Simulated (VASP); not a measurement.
# Si (P6_3/mmc) in VASP: notebook

Runs on Si. Level: r2SCAN. Tasks: single point.

Program: VASP 6.6.1. These are calculated values, not measurements. Logs are shortened: lines on timing, memory, paths and dates and some standing lists are left out, and cuts for length are marked.

### Step 1. The cell of the first run

The structure is hexagonal, space group P6_3/mmc (No. 194). The conventional cell has a = 3.678 Å, b = 3.678 Å, c = 6.333 Å, α = 90.00°, β = 90.00°, γ = 120.00°. Within 3.0 Å of Si (site symmetry 3m) lie 4 Si at 2.27 to 2.37 Å.

This isn't the form of Si at room conditions, which is diamond.

### Step 2. Single point, r2SCAN (strain -0.040 along x and y, +0.000 along z)

Input file POSCAR:

```
Si
1.0
    3.6780647621      0.0000000000      0.0000000000
   -1.8390323811      3.1852975207      0.0000000000
    0.0000000000      0.0000000000      6.3326220002
Si
4
Direct
    0.3333333333      0.6666666667      0.0630095000
    0.6666666667      0.3333333333      0.5630095000
    0.3333333333      0.6666666667      0.4369905000
    0.6666666667      0.3333333333      0.9369905000
```

Input file INCAR.step1:

```
SYSTEM = Si
  PREC = Accurate
  ENCUT = 520
  ISMEAR = 0
  SIGMA = 0.05
  LREAL = .FALSE.
  LASPH = .TRUE.
  NELM = 100
  NBANDS = 16
  GGA = PE
  ALGO = Normal
  EDIFF = 1E-4
  LWAVE = .TRUE.
  LCHARG = .FALSE.
```

Input file INCAR.step2:

```
SYSTEM = Si
  PREC = Accurate
  ENCUT = 520
  EDIFF = 1E-6
  ISMEAR = 0
  SIGMA = 0.05
  LREAL = .FALSE.
  LASPH = .TRUE.
  NELM = 100
  ALGO = Normal
  ISIF = 2
  LWAVE = .FALSE.
  LCHARG = .FALSE.
  METAGGA = R2SCAN
  LMIXTAU = .TRUE.
  NBANDS = 16
  ISTART = 1
```

Input file KPOINTS:

```
regular mesh
0
G
  12 12 6
  0 0 0
```

Potentials or basis: VASP PAW PBE potentials, release 64 (Si).

Run with:

```sh
cat potpaw_PBE.64/Si/POTCAR > POTCAR
cp INCAR.step1 INCAR
mpirun -np 1 vasp_std > vasp.out
cp INCAR.step2 INCAR
mpirun -np 1 vasp_std > vasp.out
```

OUTCAR:

```text
SYSTEM = Si
   PREC = Accurate
   ENCUT = 520
   EDIFF = 1E-6
   ISMEAR = 0
   LREAL = .FALSE.
   LASPH = .TRUE.
   NELM = 100
   ISIF = 2
   METAGGA = R2SCAN
   ISTART = 1

 ion  position               nearest neighbor table
   1  0.333  0.667  0.063-   4 2.27   4 2.27   4 2.27   3 2.37
   2  0.667  0.333  0.563-   3 2.27   3 2.27   3 2.27   4 2.37
   3  0.333  0.667  0.437-   2 2.27   2 2.27   2 2.27   1 2.37
   4  0.667  0.333  0.937-   1 2.27   1 2.27   1 2.27   2 2.37

  LATTYP: Found a hexagonal cell.
 ALAT       =     3.6780647621
 C/A-ratio  =     1.7217266171

  Lattice vectors:

 A1 = (   3.6780647621,   0.0000000000,   0.0000000000)
 A2 = (  -1.8390323811,   3.1852975207,   0.0000000000)
 A3 = (   0.0000000000,   0.0000000000,   6.3326220002)

Analysis of symmetry for initial positions (statically):
=====================================================================
 Subroutine PRICEL returns:
 Original cell was already a primitive cell.

 Routine SETGRP: Setting up the symmetry group for a
 hexagonal supercell.

 Subroutine GETGRP returns: Found 24 space group operations
 (whereof 12 operations were pure point group operations)
 out of a pool of 24 trial point group operations.

The static configuration has the point symmetry D_3d.
 The point group associated with its full space group is D_6h.

Analysis of symmetry for dynamics (positions and initial velocities):
=====================================================================
 Subroutine PRICEL returns:
 Original cell was already a primitive cell.

 Routine SETGRP: Setting up the symmetry group for a
 hexagonal supercell.

 Subroutine GETGRP returns: Found 24 space group operations
 (whereof 12 operations were pure point group operations)
 out of a pool of 24 trial point group operations.

The dynamic configuration has the point symmetry D_3d.
 The point group associated with its full space group is D_6h.

 Subroutine INISYM returns: Found 24 space group operations
 (whereof 12 operations are pure point group operations),
 and found     1 'primitive' translations

----------------------------------------------------------------------------------------

                                     Primitive cell

  volume of cell :      74.1913

  direct lattice vectors                    reciprocal lattice vectors
     3.678064762  0.000000000  0.000000000     0.271882108  0.156971208  0.000000000
    -1.839032381  3.185297521  0.000000000     0.000000000  0.313942416  0.000000000
     0.000000000  0.000000000  6.332622000     0.000000000  0.000000000  0.157912473

  length of vectors
     3.678064762  3.678064762  6.332622000     0.313942416  0.313942416  0.157912473

  position of ions in fractional coordinates (direct lattice)
     0.333333333  0.666666667  0.063009500
     0.666666667  0.333333333  0.563009500
     0.333333333  0.666666667  0.436990500
     0.666666667  0.333333333  0.936990500

  ion indices of the primitive-cell ions
   primitive index   ion index
                 1           1
                 2           2
                 3           3
                 4           4

----------------------------------------------------------------------------------------

 KPOINTS: regular mesh

Automatic generation of k-mesh.
 Grid dimensions read from file:
 generate k-points for:   12   12    6

 Generating k-lattice:

  Cartesian coordinates                     Fractional coordinates (reciprocal lattice)
     0.022656842  0.013080934  0.000000000     0.083333333  0.000000000  0.000000000
     0.000000000  0.026161868  0.000000000     0.000000000  0.083333333  0.000000000
     0.000000000  0.000000000  0.026318745     0.000000000  0.000000000  0.166666667

  Length of vectors
     0.026161868  0.026161868  0.026318745

  Shift w.r.t. Gamma in fractional coordinates (k-lattice)
     0.000000000  0.000000000  0.000000000

 Subroutine IBZKPT returns following result:
 ===========================================

 Found     76 irreducible k-points:

 Following reciprocal coordinates:
            Coordinates               Weight
  0.000000  0.000000  0.000000      1.000000
  0.083333 -0.000000  0.000000      6.000000
  0.166667  0.000000  0.000000      6.000000
  0.250000  0.000000  0.000000      6.000000
  0.333333  0.000000  0.000000      6.000000
  0.416667  0.000000  0.000000      6.000000
[... 16 lines left out ...]
  0.250000  0.000000  0.166667     12.000000
  0.333333  0.000000  0.166667     12.000000
 [... further k-points ...]
   k-points           NKPTS =     76   k-points in BZ     NKDIM =     76   number of bands    NBANDS=     16
   number of dos      NEDOS =    301   number of ions     NIONS =      4
   total plane-waves  NPLWV =  37632
   dimension x,y,z NGX =    28 NGY =   28 NGZ =   48
   dimension x,y,z NGXF=    56 NGYF=   56 NGZF=   96
   ions per type =               4
   NGX,Y,Z   is equivalent  to a cutoff of  12.66, 12.66, 12.60 a.u.
   NGXF,Y,Z  is equivalent  to a cutoff of  25.31, 25.31, 25.20 a.u.
 SYSTEM =  Si
   PREC   = accura    normal or accurate (medium, high low for compatibility)
   ISTART =      1    job   : 0-new  1-cont  2-samecut
   ICHARG =      0    charge: 1-file 2-atom 10-const
   ISPIN  =      1    spin polarized calculation?
   LNONCOLLINEAR =      F non collinear calculations
   LSORBIT =      F    spin-orbit coupling
   LASPH  =      T    aspherical Exc in radial PAW
   ENCUT  =  520.0 eV  38.22 Ry    6.18 a.u.   6.84  6.84 11.77*2*pi/ulx,y,z
   NELM   =    100;   NELMIN=  2; NELMDL=  0     # of ELM steps
   EDIFF  = 0.1E-05   stopping-criterion for ELM
   LREAL  =      F    real-space projection
   EDIFFG = 0.1E-04   stopping-criterion for IOM
   NSW    =      0    number of steps for IOM
   IBRION =     -1    ionic relax: 0-MD 1-quasi-New 2-CG
   NFREE  =      0    steps in history (QN), initial steepest desc. (CG)
   ISIF   =      2    stress and relaxation
   ISYM   =      2    0-nonsym 1-usesym 2-fastsym
   POTIM  = 0.5000    time-step for ionic-motion
   TEBEG  =    0.0;   TEEND  =   0.0 temperature during run
   PSTRESS=    0.0 pullay stress
   NELECT =      16.0000    total number of electrons
   NUPDOWN=      -1.0000    fix difference up-down
   EMIN   =  10.00;   EMAX   =-10.00  energy-range for DOS
   EFERMI =   0.00;   METHOD = LEGACY
   ISMEAR =     0;   SIGMA  =   0.05  broadening in eV -4-tet -1-fermi 0-gaus
   EFERMI_NEDOS =   21; number of points for ismear=-14 and -15
   IALGO  =     38    algorithm
   IMIX   =      4    mixing-type and parameters
     AMIX     =   0.40;   BMIX     =  1.00
     AMIX_MAG =   1.60;   BMIX_MAG =  1.00
  volume/ion in A,a.u.               =      18.55       125.17
  Fermi-wavevector in a.u.,A,eV,Ry     =   0.981742  1.855223 13.113520  0.963816
  Thomas-Fermi vector in A             =   2.112771
   LORBIT       =      0    0 simple, 1 ext, 2 COOP (PROOUT), +10 PAW based schemes
   METAGGA = R2SCAN    functional components
   LHFCALC =     F    Hartree Fock is set to
   AEXX    =    0.0000 exact exchange contribution
   IVDW    =     0    specifies the selected vdW correction
   LEPSILON=     F    determine dielectric tensor
   LRPA    =     F    only Hartree local field effects (RPA)
 non-spin polarized calculation
 Gauss-broadening in eV      SIGMA  =   0.05
  energy-cutoff  :      520.00
  volume of cell :       74.19
 maximum number of plane-waves:      2020
 NGX is ok and might be reduce to    28
   NGX = 13   NGY = 13   NGZ = 23

 number of electron      16.0000000 magnetization

 Free energy of the ion-electron system (eV)
  ---------------------------------------------------
  ext. energy  EPLUGINS =         0.00000000
  ---------------------------------------------------
  free energy    TOTEN  =       -34.81032595 eV

  energy without entropy =      -34.81032595  energy(sigma->0) =      -34.81032595

 E-fermi :   7.1121     XC(G=0): -10.1621

 val. band max:        6.8708600562   @ k =   0.0000   0.0000   0.0000
 cond. band min:       7.4760546480   @ k =   0.5000   0.0000   0.0000
 fundamental gap:      0.6051945919
 Fermi energy:         7.1120770226

 k-point     1 :       0.0000    0.0000    0.0000
  band No.  band energies     occupation
      1      -6.5660      2.00000
      2      -4.2424      2.00000
      3      -1.0882      2.00000
      4       5.3584      2.00000
      5       5.3584      2.00000
      6       6.3221      2.00000
[... 8 lines left out ...]
     15      12.2023      0.00000
     16      13.2830      0.00000

 k-point     2 :       0.0833   -0.0000    0.0000
  band No.  band energies     occupation
      1      -6.4714      2.00000
      2      -4.1465      2.00000
      3      -1.0236      2.00000
      4       4.6248      2.00000
      5       5.1495      2.00000
      6       6.2259      2.00000
[... 8 lines left out ...]
     15      12.6733      0.00000
     16      12.7761      0.00000

 k-point     3 :       0.1667    0.0000    0.0000
  band No.  band energies     occupation
      1      -6.1899      2.00000
      2      -3.8607      2.00000
      3      -0.8520      2.00000
      4       3.2558      2.00000
      5       4.6947      2.00000
      6       4.9206      2.00000
[... 8 lines left out ...]
     15      12.7003      0.00000
     16      12.9451      0.00000

 k-point     4 :       0.2500    0.0000    0.0000
  band No.  band energies     occupation
      1      -5.7290      2.00000
      2      -3.3913      2.00000
      3      -0.6877      2.00000
      4       1.9647      2.00000
      5       3.4499      2.00000
      6       4.2234      2.00000
[... 8 lines left out ...]
     15      13.4552      0.00000
     16      14.0515      0.00000
[... 324 lines left out ...]
 k-point    22 :       0.1667    0.0000    0.1667
  band No.  band energies     occupation
      1      -6.0965      2.00000
      2      -4.1780      2.00000
      3      -0.3647      2.00000
      4       3.3454      2.00000
      5       4.5278      2.00000
      6       4.7687      2.00000
[... 8 lines left out ...]
     15      12.4825      0.00000
     16      13.1884      0.00000

 k-point    23 :       0.2500    0.0000    0.1667
  band No.  band energies     occupation
      1      -5.6361      2.00000
      2      -3.7168      2.00000
      3      -0.2376      2.00000
      4       2.0976      2.00000
      5       3.1376      2.00000
      6       4.2986      2.00000
[... 8 lines left out ...]
     15      13.5459      0.00000
     16      13.8714      0.00000

 k-point    24 :       0.3333    0.0000    0.1667
  band No.  band energies     occupation
      1      -5.0172      2.00000
      2      -3.1015      2.00000
      3      -0.6093      2.00000
      4       1.5609      2.00000
      5       1.7646      2.00000
      6       3.9224      2.00000
[... 8 lines left out ...]
     15      14.7951      0.00000
     16      15.2325      0.00000

 [... further k-points ...]
[... 5 lines left out ...]
  --------------------------------------------------------------------------------------
  -------------------------------------------------------------------------------------
  Total        6.1167854      6.1167854      1.0387167     -0.0000000      0.0000000     -0.0000000
  in kB      132.0933283    132.0933282     22.4313170     -0.0000000      0.0000000     -0.0000000
  external PRESSURE =      95.5393245 kB  Pullay stress =       0.0000000 kB

 VOLUME and BASIS-vectors are now :
 -----------------------------------------------------------------------------
  energy-cutoff  :      520.00
  volume of cell :       74.19
      direct lattice vectors                 reciprocal lattice vectors
     3.678064762  0.000000000  0.000000000     0.271882108  0.156971208  0.000000000
    -1.839032381  3.185297521  0.000000000     0.000000000  0.313942416  0.000000000
     0.000000000  0.000000000  6.332622000     0.000000000  0.000000000  0.157912473

 POSITION                                       TOTAL-FORCE (eV/Angst)
 -----------------------------------------------------------------------------------
     -0.00000      2.12353      0.39902        -0.000000     -0.000000      0.580647
      1.83903      1.06177      3.56533         0.000000      0.000000      0.580647
     -0.00000      2.12353      2.76730        -0.000000     -0.000000     -0.580647
      1.83903      1.06177      5.93361         0.000000      0.000000     -0.580647
 -----------------------------------------------------------------------------------
    total drift:                               -0.000000      0.000000     -0.000000

  FREE ENERGIE OF THE ION-ELECTRON SYSTEM (eV)
  ---------------------------------------------------
  free  energy   TOTEN  =       -34.8103259492 eV

  energy  without entropy=      -34.8103259492  energy(sigma->0) =      -34.81032595
```

Wall time 4.7 min (1 thread of Intel Xeon 6975P-C, shared host); peak memory 0.23 GiB.

What came out:

- Free energy: -34.8103 eV
- Pressure: 9.6 GPa
- Largest force: 0.581 eV/Å
- Band gap on the k mesh: 0.61 eV (least direct gap 1.89 eV)

Forces on the atoms (eV/Å):
```
Si   0.000  0.000  0.581
Si   0.000  0.000  0.581
Si   0.000  0.000 -0.581
Si   0.000  0.000 -0.581
```

Caveat: the cell differs from its parent crystal (strain -0.040 along x and y, +0.000 along z); the stress differs between the axes, so the cell is off its rest shape; the PAW data sets were made with another functional, which shifts forces and pressure a little.

### Step 3. Single point, r2SCAN (strain +0.040 along x and y, +0.000 along z)

POSCAR: that of step 2 with these lines changed.

```diff
@@ -2,4 +2,4 @@
 1.0
-    3.6780647621      0.0000000000      0.0000000000
-   -1.8390323811      3.1852975207      0.0000000000
+    3.9845701589      0.0000000000      0.0000000000
+   -1.9922850795      3.4507389808      0.0000000000
     0.0000000000      0.0000000000      6.3326220002
```

Input file INCAR.step1:

```
SYSTEM = Si
PREC = Accurate ; ENCUT = 520
ISMEAR = 0 ; SIGMA = 0.05
LREAL = .False. ; LASPH = .True.
NELM = 80 ; NBANDS = 16
GGA = PE ; ALGO = Normal
EDIFF = 1E-4 ; LWAVE = .True.
LCHARG = .False.
```

Input file INCAR.step2:

```
SYSTEM = Si
PREC = Accurate ; ENCUT = 520
EDIFF = 1E-7 ; ISMEAR = 0
SIGMA = 0.05 ; LREAL = .False.
LASPH = .True. ; NELM = 80
ALGO = Normal ; ISIF = 2
LWAVE = .False. ; LCHARG = .False.
METAGGA = R2SCAN ; LMIXTAU = .True.
NBANDS = 16 ; ISTART = 1
```

Input file KPOINTS:

```
regular mesh
0
Gamma
  12 12 6
  0 0 0
```

Potentials or basis: VASP PAW PBE potentials, release 64 (Si).

Run with:

```sh
cat potpaw_PBE.64/Si/POTCAR > POTCAR
cp INCAR.step1 INCAR
mpirun -np 1 vasp_std > vasp.out
cp INCAR.step2 INCAR
mpirun -np 1 vasp_std > vasp.out
```

Wall time 3.5 min (1 thread of Intel Xeon Platinum 8488C (Sapphire Rapids), shared host); peak memory 0.24 GiB.

It converged, with:

```
Free energy            : -34.8487 eV
Pressure               : -6.3 GPa
Largest force          : 0.349 eV/Å
Band gap on the k mesh : 0.57 eV (least direct gap 0.70 eV)
```

Forces on the atoms (eV/Å):
```
Si   0.000  0.000 -0.349
Si   0.000  0.000 -0.349
Si   0.000  0.000  0.349
Si   0.000  0.000  0.349
```

Stress tensor (GPa, compression positive):
```
-8.92  0.00  0.00
 0.00 -8.92  0.00
 0.00  0.00 -0.97
```

Levels at points of the mesh, in eV from the valence-band top:
```csv
k point,band 5,band 6,band 7,band 8,band 9,band 10,band 11,band 12
"(0.00, 0.00, 0.00)",-1.70,-0.33,0.00,0.00,0.70,1.97,1.97,2.96
"(0.50, 0.00, 0.00)",-4.58,-3.14,-2.90,-1.35,0.57,2.56,3.20,3.38
"(0.00, 0.00, 0.50)",-1.05,-1.05,-1.05,-1.05,1.58,1.58,3.08,3.08
"(0.50, 0.00, 0.50)",-2.45,-2.45,-2.32,-2.32,1.12,1.12,2.17,2.17
```

Caveat: the cell differs from its parent crystal (strain +0.040 along x and y, +0.000 along z); the stress differs between the axes, so the cell is off its rest shape; the PAW data sets were made with another functional, which shifts forces and pressure a little.

(Part 1 of 2 ends here.)
